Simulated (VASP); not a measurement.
Sb2Au:

```
Au Sb
1.0
     0.00000    3.32800    3.32800
     3.32800    0.00000    3.32800
     3.32800    3.32800    0.00000
Au Sb
1 2
Direct
  0.00000 0.00000 0.00000
  0.75000 0.75000 0.75000
  0.25000 0.25000 0.25000
```

* Program: VASP 6.6.1
* Task: relaxation of cell and atoms
* Functional: r2SCAN
* Dispersion: rVV10
* Potentials or basis: VASP PAW PBE potentials, release 64 (Au, Sb)
* Cutoff: 600 eV
* k mesh: 7 × 7 × 7
* Occupations: gaussian, width 0.05 eV
* Spin: no spin polarisation

At the start: pressure 6.8 GPa; volume 24.57 Å³/atom.

Problem. Where does the relaxation end?

Solution. Over 4 steps the energy falls by 35.1 meV/atom and the volume is 26.33 Å³/atom (+7.1 %); space group Fm-3m (No. 225, to 0.05 Å).

The path:
```
step  energy change (eV)  largest force (eV/Å)  pressure (GPa)  volume (Å³)
   1              0.0000                0.0000            6.83        73.72
   2              0.0106                0.0000           -5.32        85.46
   3             -0.1053                0.0000           -0.08        79.09
   4             -0.1053                0.0000            0.04        78.98
```

Final structure:
```cif
data_structure
_symmetry_space_group_name_H-M 'P 1'
_symmetry_Int_Tables_number 1
_cell_length_a 4.8160
_cell_length_b 4.8160
_cell_length_c 4.8160
_cell_angle_alpha 60.000
_cell_angle_beta 60.000
_cell_angle_gamma 60.000
_cell_volume 78.98
loop_
_atom_site_label
_atom_site_type_symbol
_atom_site_fract_x
_atom_site_fract_y
_atom_site_fract_z
_atom_site_occupancy
Au1 Au 0.00000 0.00000 0.00000 1
Sb1 Sb 0.75000 0.75000 0.75000 1
Sb2 Sb 0.25000 0.25000 0.25000 1
```

Caveat: the PAW data sets were made with another functional, which shifts forces and pressure a little; pairwise dispersion overbinds metals, which lowers pressure and volume.

Run time: the VASP run behind this (3 atoms in its input) took 14 min of wall time on one MPI rank of Intel Xeon Platinum 8259CL (Skylake/Cascade Lake). The command was `mpirun -np 1 vasp_std > vasp.out`. The host was shared, so the time is rough.
